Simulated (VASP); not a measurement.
LaRu2, 6 atoms in the cell. The structure is cubic, space group Fd-3m (No. 227). The conventional cell has a = 7.710 Å, b = 7.710 Å, c = 7.710 Å, α = 90.00°, β = 90.00°, γ = 90.00°. Around La (site symmetry -43m) lie 12 Ru at 3.20 Å and 4 La at 3.34 Å. Ru (site symmetry -3m) is surrounded by 6 Ru at 2.73 Å. 

- Program: VASP 6.6.1
- Task: single point
- Functional: PBE
- Potentials or basis: VASP PAW PBE potentials, release 64 (La, Ru_pv)
- Cutoff: 520 eV
- k mesh: 6 × 6 × 6
- Occupations: gaussian, width 0.011 eV
- Spin: no spin polarisation
- Further INCAR settings: ALGO = Normal; EDIFF = 1e-06

Potentials or basis: VASP PAW PBE potentials, release 64 (La, Ru_pv).

The run is started by

```bash
$ cat potpaw_PBE.64/La/POTCAR potpaw_PBE.64/Ru_pv/POTCAR > POTCAR
$ mpirun -np 1 vasp_std > vasp.out
```

Hardware: 1 thread of Intel(R) Xeon(R) Platinum 8375C CPU @ 2.90GHz (Ice Lake), with other jobs on the host.

Q: Estimate the wall time of this run.

A: Run time: 2.6 min on 1 thread of Intel(R) Xeon(R) Platinum 8375C CPU @ 2.90GHz (Ice Lake), on a shared host, peak memory 0.28 GiB. Counts: scf iterations 14, k points 16.
